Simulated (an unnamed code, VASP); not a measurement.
**Cross-check of CdO (Monteponite) between VASP and the unnamed code**

Aim: how closely do two programs agree when they are given the same cell, functional and k mesh? The cell is taken from a series of VASP runs on this material, whose earlier steps may have relaxed, scaled or displaced it; both programs get it as it stands.

Program: the unnamed code. Level of theory: plane waves, with VASP 6.6.1 beside it; relaxation of cell and atoms at PBE. Results are calculated unless marked as measured.

## 1. Starting point

The structure is cubic, space group Fm-3m (No. 225). The conventional cell has a = 4.783 Å, b = 4.783 Å, c = 4.783 Å, α = 90.00°, β = 90.00°, γ = 90.00°. Nearest to Cd lie 6 O at 2.39 Å. Nearest to O lie 6 Cd at 2.39 Å. Farther neighbours and most contacts between anions are not listed.

## 2. VASP: relaxation of cell and atoms, PBE

The relaxed volume is the usual yardstick between codes: its relative difference is about their pressure difference at one cell divided by the bulk modulus.

Lines of VASP's logs that name or quote its potential files are left out.

Contents of INCAR:

```
SYSTEM = CdO
PREC = Accurate
ENCUT = 520
EDIFF = 1E-06
NELM = 100
ISMEAR = 0
SIGMA = 0.05
LREAL = .FALSE.
ALGO = Normal
GGA = PE
NBANDS = 15
LORBIT = 11
LWAVE = .FALSE.
LCHARG = .FALSE.
KPAR = 4
IBRION = 2
NSW = 50
ISIF = 3
EDIFFG = -0.006
```

Contents of POSCAR:

```
CdO
1.0
    0.0000000000      2.3912769136      2.3912769136
    2.3912769136      0.0000000000      2.3912769136
    2.3912769136      2.3912769136      0.0000000000
Cd O
1 1
Direct
    0.0000000000      0.0000000000      0.0000000000
    0.5000000000      0.5000000000      0.5000000000
```

Contents of KPOINTS:

```
Automatic mesh
0
Gamma
12 12 12
0 0 0
```

Potentials, in the order of the species: Cd and O (PBE family, release 64).

Run with:

```sh
$ mpirun -np 4 vasp_std
```

Numbers of over 12 decimals in the logs are rounded to 6 here.

Log:

```text
[banner, memory and clock lines left out]
running    4 mpi-ranks, on    1 nodes
 distrk:  each k-point on    1 cores,    4 groups
 distr:  one band on    1 cores,    1 groups

 POSCAR found type information on POSCAR CdO
 POSCAR found :  2 types and       2 ions
 LDA part: xc-table for (Slater+PW92), standard interpolation
 POSCAR, INCAR and KPOINTS ok, starting setup
 FFT: planning ... GRIDC
 FFT: planning ... GRID_SOFT
 FFT: planning ... GRID
 WAVECAR not read
 entering main loop
       N       E                     dE             d eps       ncg     rms          rms(c)
DAV:   1     0.111828595938E+03    0.11183E+03   -0.10555E+04  2288   0.122E+03
DAV:   2    -0.607463310163E+01   -0.11790E+03   -0.10753E+03  2440   0.296E+02
DAV:   3    -0.955613423757E+01   -0.34815E+01   -0.34721E+01  2545   0.559E+01
DAV:   4    -0.956518952711E+01   -0.90553E-02   -0.90551E-02  2720   0.275E+00
DAV:   5    -0.956521554307E+01   -0.26016E-04   -0.26016E-04  2685   0.133E-01    0.989E+00
DAV:   6    -0.781022527525E+01    0.17550E+01   -0.55043E+00  2885   0.405E+01    0.864E+00
DAV:   7    -0.774986775828E+01    0.60358E-01   -0.75127E-01  2279   0.855E+00    0.425E+00
DAV:   8    -0.773208660360E+01    0.17781E-01   -0.10605E-01  2230   0.300E+00    0.709E-01
DAV:   9    -0.772893093568E+01    0.31557E-02   -0.76520E-03  2538   0.897E-01    0.120E-01
DAV:  10    -0.772900631996E+01   -0.75384E-04   -0.10287E-03  2321   0.329E-01    0.439E-02
DAV:  11    -0.772905744710E+01   -0.51127E-04   -0.64475E-05  2580   0.753E-02    0.162E-02
DAV:  12    -0.772905352558E+01    0.39215E-05   -0.92543E-06  2384   0.290E-02    0.561E-03
DAV:  13    -0.772905343769E+01    0.87886E-07   -0.53761E-07  1724   0.940E-03
   1 F= -.77290534E+01 E0= -.77290092E+01  d E =-.772905E+01
 curvature:   0.00 expect dE= 0.000E+00 dE for cont linesearch  0.000E+00
 trial: gam= 0.00000 g(F)=  0.326E-61 g(S)=  0.278E-08 ort = 0.000E+00 (trialstep = 0.100E+01)
 search vector abs. value=  0.288E-08
 reached required accuracy - stopping structural energy minimisation
```

From OUTCAR (step 2):

```text
ion  position               nearest neighbor table
   1  0.000  0.000  0.000-   2 2.39   2 2.39   2 2.39   2 2.39   2 2.39   2 2.39
   2  0.500  0.500  0.500-   1 2.39   1 2.39   1 2.39   1 2.39   1 2.39   1 2.39

  LATTYP: Found a face centered cubic cell.
 ALAT       =     4.7825538272

 Subroutine GETGRP returns: Found 48 space group operations
 (whereof 48 operations were pure point group operations)

The static configuration has the point symmetry O_h .

 Found     72 irreducible k-points:

   k-points           NKPTS =     72   k-points in BZ     NKDIM =     72   number of bands    NBANDS=     15

   dimension x,y,z NGX =    28 NGY =   28 NGZ =   28
   dimension x,y,z NGXF=    56 NGYF=   56 NGZF=   56

   ENCUT  =  520.0 eV  38.22 Ry    6.18 a.u.   6.29  6.29  6.29*2*pi/ulx,y,z

   NELECT =      18.0000    total number of electrons

 k-points in reciprocal lattice and weights: Automatic mesh
   0.00000000  0.00000000  0.00000000       0.001
   0.08333333  0.00000000  0.00000000       0.005
   0.16666667  0.00000000  0.00000000       0.005
   0.25000000  0.00000000  0.00000000       0.005
   0.33333333  0.00000000  0.00000000       0.005
   0.41666667  0.00000000  0.00000000       0.005
   0.50000000  0.00000000  0.00000000       0.002
   0.08333333  0.08333333  0.00000000       0.003
   0.16666667  0.08333333  0.00000000       0.014
[...]
-0.33333333  0.50000000  0.16666667       0.007
  -0.25000000  0.50000000  0.25000000       0.003

 average (electrostatic) potential at core
       1 -38.1381       2 -72.3239

 E-fermi :   1.6066

 k-point     1 :       0.0000    0.0000    0.0000
  band No.  band energies     occupation
    ...
      6      -4.7913      2.00000
      7       0.4176      2.00000
      8       0.4176      2.00000
      9       0.4176      2.00000
     10       1.0292      2.00000
     11      16.4587      0.00000
     12      18.2226      0.00000
     13      18.2226      0.00000
     14      18.2226      0.00000
     15      18.9992      0.00000

 k-point     2 :       0.0833    0.0000    0.0000
  band No.  band energies     occupation
    ...
      5      -4.8327      2.00000
      6      -4.8327      2.00000
      7      -0.3299      2.00000
      8       0.4987      2.00000
      9       0.4987      2.00000
     10       1.8728      0.00000
     11      15.4008      0.00000
     12      17.5137      0.00000
     13      17.5137      0.00000
     14      17.6475      0.00000
    ...

 k-point     3 :       0.1667    0.0000    0.0000
  band No.  band energies     occupation
    ...
      5      -4.8693      2.00000
      6      -4.8693      2.00000
      7      -1.1397      2.00000
      8       0.7148      2.00000
      9       0.7148      2.00000
     10       2.9795      0.00000
     11      13.4349      0.00000
     12      16.3000      0.00000
     13      16.3000      0.00000
     14      17.6282      0.00000
    ...

  Total        0.0001962      0.0001962      0.0001962      0.0000000      0.0000000     -0.0000000
  in kB        0.0114916      0.0114916      0.0114916      0.0000000      0.0000000     -0.0000000
  external PRESSURE =       0.0114916 kB  Pullay stress =       0.0000000 kB

  energy-cutoff  :      520.00
  volume of cell :       27.35
      direct lattice vectors                 reciprocal lattice vectors
     0.000000000  2.391276914  2.391276914    -0.209093308  0.209093308  0.209093308
     2.391276914  0.000000000  2.391276914     0.209093308 -0.209093308  0.209093308
     2.391276914  2.391276914  0.000000000     0.209093308  0.209093308 -0.209093308

 POSITION                                       TOTAL-FORCE (eV/Angst)
 -----------------------------------------------------------------------------------
      0.00000      0.00000      0.00000         0.000000      0.000000     -0.000000
      2.39128      2.39128      2.39128        -0.000000     -0.000000      0.000000
 -----------------------------------------------------------------------------------
    total drift:                                0.000000      0.000000      0.000000

  FREE ENERGIE OF THE ION-ELECTRON SYSTEM (eV)
  ---------------------------------------------------
  free  energy   TOTEN  =        -7.7290534377 eV

  energy  without entropy=       -7.7289650017  energy(sigma->0) =       -7.72900922

 reached required accuracy - stopping structural energy minimisation

 total charge
# of ion       s       p       d       tot
------------------------------------------
    1        0.328   0.235   9.642  10.205
    2        1.574   3.335   0.000   4.909
--------------------------------------------------
tot          1.902   3.570   9.642  15.114

[... 3 further parts left out ...]
```

CONTCAR:

```
CdO
   1.00000000000000
     0.0000000000000000    2.3912769136000001    2.3912769136000001
     2.3912769136000001    0.0000000000000000    2.3912769136000001
     2.3912769136000001    2.3912769136000001    0.0000000000000000
  Cd              O
     1     1
Direct
     0.0000000000000000    0.0000000000000000    0.0000000000000000
     0.5000000000000000    0.5000000000000000    0.5000000000000000
```

## 3. The unnamed code: relaxation of cell and atoms, PBE

The unnamed code runs on its default PAW (the set named soft_2) files.

The same cell, functional, mesh and smearing now go to the unnamed code, which takes its cutoff from its data sets.

Contents of input.yaml:

```yaml
crystal:
  lattice:
    - [0.0, 2.3912769136, 2.3912769136]
    - [2.3912769136, 0.0, 2.3912769136]
    - [2.3912769136, 2.3912769136, 0.0]
  atoms:
    - { symbol: Cd, position: [0.0, 0.0, 0.0] }
    - { symbol: O, position: [0.5, 0.5, 0.5] }
hamiltonian:
  xc: pbe
  pseudopotentials: { kind: paw }
kpoints:
  mp_grid: { grid: [12, 12, 12] }
scf:
  occupations: { method: gaussian, width: 0.05 }
relax:
  f_tol: 0.01
  max_steps: 60
  cell: { stress_tol: 0.05 }
output:
  forces: true
  stress: true
  write_density: true
  write_potential: true
  elf: true
  volumetric_format: npy
```

Run with:

```sh
$ dft run input.yaml --threads 4 --pin off --max-ram 9216MiB --backend cpu --events-out ev --progress --plain --runs-dir out
```

Log:

```text
Engine: dft, x86_64-unknown-linux-gnu
Pseudopotentials: kind: paw
Pseudopotential: Cd, paw, valence charge 20, recommended cutoff 420 eV (normal), Cd.paw
Pseudopotential: O, paw, valence charge 6, recommended cutoff 420 eV (normal), O.paw
Functional definition: PBE
  parameter kappa = 0.804
  parameter beta = 0.066725
  exchange = pbe_x(kappa = kappa, mu = beta*pi^2/3)
  correlation = pbe_c(beta = beta)
Crystal: 2 atoms, lattice volume = 27.348 Å³
Basis set: ecut = 420 eV, 531 PW (Γ), exchange–correlation on 48×48×48 points (8 copies of the dense FFT grid, shifted against one another)
Bands: 17, of which v1, the nominal top of the filled ones, is band 13 counted from 1 (12 counted from 0)
Symmetry: 48 space group operations
Space group: Fm-3m (ITA 225), of the structure as read, at distance tolerance 3.0e-5 Å
k-points: 72 of 1728
Non-local potential: Cd, projectors of the file, l = 0: 3, l = 1: 2, l = 2: 2, l = 3: 1
Non-local potential: O, projectors of the file, l = 0: 2, l = 1: 2, l = 2: 1
PAW form: soft (Blöchl's): semilocal exchange-correlation on the pseudo side does not see the compensation charge
PAW one-centre angular grid: Cd, 590 points (default); XC on 64 Gauss nodes
PAW one-centre angular grid: O, 110 points (default); XC on 64 Gauss nodes
Initial density: superposition of atomic densities (neutral atoms: chi_scale 0, normalization atom), corrected by the library's trained network
Initial wavefunctions: pseudopotential atomic-orbital guess
Functional: x = pbe(κ = 0.804, μ = 0.219515), c = pbe(β = 0.066725)
SCF iter   1: F=—  HF=-8821.439214 eV  |F-HF|=—  |Δ(HF+E_count)|=         —  Δρ=1.03e-3  dr2=1.65e-4  ethr=1.77e-3  ⟨swp⟩=5.2  Hψ=5491  notcnv=0
preconditioner: auto → none  [insulator: Δε(μ)=0.324 eV  Ē_g=15.047 eV  σ=0.050 eV  W_gap=0.92  n_scr=14 (ndim 8)  ℏωp=30.1 eV  f_vac=0.003  D(μ)=0.07/eV (n_scr^D=0)  ε∞_Penn≈5.0]
SCF iter   2: F=—  HF=-8821.439639 eV  |F-HF|=—  |Δ(HF+E_count)|=   4.25e-4  Δρ=3.45e-4  dr2=6.51e-6  ethr=6.34e-7  ⟨swp⟩=2.1  Hψ=2736  notcnv=0
SCF iter   3: F=—  HF=-8821.439668 eV  |F-HF|=—  |Δ(HF+E_count)|=   2.94e-5  Δρ=1.67e-4  dr2=1.48e-6  ethr=2.50e-8  ⟨swp⟩=2.0  Hψ=1811  notcnv=0
SCF iter   4: F=—  HF=-8821.439678 eV  |F-HF|=—  |Δ(HF+E_count)|=   1.02e-5  Δρ=7.19e-5  dr2=2.69e-7  ethr=5.69e-9  ⟨swp⟩=2.0  Hψ=1873  notcnv=0
iter 5 did not close the SCF: its close was put off for the readings that it lacked (scf_convergence_deferred on its scf_iter line)
SCF iter   5: F=-8821.439680 eV  HF=-8821.439680 eV  |F-HF|=9.71e-8  |Δ(HF+E_count)|=   2.05e-6  Δρ=1.56e-5  dr2=1.31e-8  ethr=1.03e-9  ⟨swp⟩=2.0  Hψ=1873  notcnv=0
SCF iter   6: F=-8821.439680 eV  HF=-8821.439680 eV  |F-HF|=1.08e-9  |Δ(HF+E_count)|=   9.90e-8  Δρ=1.71e-6  dr2=1.70e-10  ethr=5.06e-11  ⟨swp⟩=4.0  Hψ=6196  notcnv=0
SCF 1 converged in 6 iterations: F = -8821.439680 eV  dr2 = 1.70e-10
  greatest PAW one-centre occupation: 1.000 electrons in one spin orbital (limit 2), on the Cd atom at site 0 (counted from 0), in its partial waves of l = 1
relax step   1: F+E_penalty+E_count = -8821.43968027 eV  Δ(F+E_penalty+E_count) = +0.000e0 eV  max|allowed force component| = 1.233e-29 eV/Å  Δτ_max = 0.0000 Å  P = -1.153 GPa  Ω = 27.348 Å³  (6 SCF iters, dr2 threshold 1.00e-7 eV, accepted)
[...]
relax step   2: F+E_penalty+E_count = -8821.44147906 eV  Δ(F+E_penalty+E_count) = -1.799e-3 eV  max|allowed force component| = 4.832e-30 eV/Å  Δτ_max = 0.0000 Å  P = +0.331 GPa  Ω = 27.032 Å³  energy of the carried Pulay correction = +9.749e-4 eV  (6 SCF iters, dr2 threshold 2.00e-7 eV, accepted)
[...]
relax step   3: F+E_penalty+E_count = -8821.44133328 eV  Δ(F+E_penalty+E_count) = +1.458e-4 eV  max|allowed force component| = 2.449e-30 eV/Å  Δτ_max = 0.0000 Å  P = -0.005 GPa  Ω = 27.102 Å³  energy of the carried Pulay correction = +7.584e-4 eV  (6 SCF iters, dr2 threshold 2.00e-7 eV, accepted)
[...]
relax step   4: F+E_penalty+E_count = -8821.44056507 eV  Δ(F+E_penalty+E_count) = +7.682e-4 eV  max|allowed force component| = 4.635e-30 eV/Å  Δτ_max = 0.0000 Å  P = -0.044 GPa  Ω = 27.102 Å³  stress off target by 4.36e-2 GPa  SCF on the basis re-selected at this cell (its energy is not comparable with the rows above)  (6 SCF iters)
basis re-selected at this cell: Δ(F+E_penalty+E_count) = +7.682e-4 eV, ΔP = -0.038 GPa vs the last step (what re-selecting the basis moved, of the pressure what is left beyond the Pulay correction that the steps carried, after the strain that the cell walked since its last selection, with what the two solves' SCF thresholds leave and, on support functions, any second-order correction that the steps lacked; it is no m [...]
SCF converged after 6 iterations
Free energy (F): -8821.440565 eV
Harris-Foulkes:  -8821.440565 eV  (|F-HF|=1.82e-12)
Internal energy: -8821.440478 eV  (E = F + TS)
E sigma→0 (E₀):  -8821.440521 eV
Entropy (-TS):   -0.000088 eV (-0.044 meV/atom)
Fermi energy:    11.886896 eV
--- Per-component energies (eV) ---
  E_band       = -371.999456
  E_kinetic    = 678.654774
  E_local      = -3114.544803  (includes V_loc(G=0)·N_el)
  E_nonlocal   = 83.724407
  E_hartree    = 1436.879684
  E_xc         = -249.864023
  E_vxc        = -314.943511  (∫ρ·V_xc dr)
  E_paw        = -4242.960048  (= ΣΔE_a)
  E_vpaw       = -578.652066  (= ΣTr[D̂ρ^β])
  E_aug_tail   = 0.002374  (compensation charges beyond the density's cutoff)
  E_ewald      = -3413.332843
  E_smearing   = -0.000088  (= −TS)
  E_closure    = 0.000000  (closes the sum)
  Σ components = -8821.440565   (vs F -8821.440565, Δ=0.00e0)
--- Forces (eV/Å), atoms counted from 1 ---
  atom   1  Cd    -0.00000000     0.00000000    -0.00000000
  atom   2  O      0.00000000     0.00000000    -0.00000000
  max |Σ_I F_I| component: 7.56e-30 eV/Å
--- Stress (GPa, compression-positive) ---
       -0.043645      -0.000000       0.000000
       -0.000000      -0.043645      -0.000000
        0.000000       0.000000      -0.043645
  P = ⅓ Tr σ = -0.0436 GPa (-0.436 kbar)
--- Band table (eV; the first three rows and the last of 72) ---
  k-point 0: bands = [... 9 lower, 5.4849, 10.6406, 10.6406, 10.6406, 11.3452, 26.3236, 28.5717, 28.5717]
  k-point 1: bands = [... 9 lower, 5.4420, 9.9161, 10.7259, 10.7259, 12.1689, 25.5074, 27.8137, 27.8639]
  k-point 2: bands = [... 9 lower, 5.4055, 9.1070, 10.9536, 10.9536, 13.2835, 23.6793, 26.6311, 26.6311]
  k-point 71: bands = [... 9 lower, 5.9977, 9.0507, 9.0507, 10.0587, 17.5928, 20.5881, 20.5881, 22.2985]
--- Relaxed structure (3 steps of the walk, 3 accepted, 1 SCFs on fresh bases) ---
  F+E_penalty+E_count = -8821.44056507 eV   max|allowed force component| = 4.635e-30 eV/Å   (the final SCF, on the basis selected at the relaxed cell)
  cell:  # Å, volume = 27.1021 Å³
    - [0, 2.384100, 2.384100]
    - [2.384100, 0, 2.384100]
    - [2.384100, 2.384100, 0]
  atoms:
    - { symbol: Cd, position: [0, 0, 0] }
    - { symbol: O, position: [0.5, 0.5, 0.5] }
```

Wall time 3.6 s (4 threads of Intel Xeon Platinum 8375C at 2.90GHz (Ice Lake), shared host); peak memory 0.51 GiB; 7.8 s of CPU time.

## 4. Differences

Known differences besides the potentials themselves: both relaxations stop at a tolerance, which leaves soft axes loose, and VASP keeps its plane-wave basis; the data sets hold 26 valence electrons in the unnamed code (default PAW (the set named soft_2) files) and 18 in VASP; the cutoff is 420 eV in the unnamed code and 520 eV in VASP; VASP leaves aspherical gradient terms in its spheres out (LASPH is not set), the unnamed code keeps them; the unnamed code adds a Pulay correction to the stress that steers its cell, VASP none. Total energies have different zeros and are not compared.

The two programs side by side:

```csv
quantity,unnamed code,VASP,difference
volume (Å³),27.10,27.35,-0.90 %
"edge a after relaxation, in the typed setting (Å)",3.372,3.382,-0.30 %
```

The walks stopped with -0.04 GPa left in the unnamed code and 0.00 GPa in VASP; each walk ends within a tolerance, so the volume difference is uncertain by about these residues over the bulk modulus, most in soft cells.

## 5. Results

| Quantity | Value |
| --- | --- |
| difference in volume (relaxation of cell and atoms, PBE) | -0.90 % |

The difference in volume is -0.90 % (relaxation of cell and atoms, PBE), within the 1.2 % picked in this series as the mark of a large difference, as far as the stopping tolerances let one tell. Such differences can come from data sets, numerical settings and the points named under the comparisons, not from the functional's error against experiment.

[Lines on the potential files, build, host, timing and source positions are cut from VASP's logs without a mark.]

[Logs are printed without paths, hosts, clocks, repeated set-up lines and the standing remarks that a program may print on its own settings, such as how far it seeks lower states.]

[Hosts, paths, dates, database ids (printed as entryN), source tags and the programs' standing remarks are cut or masked in the printed files.]
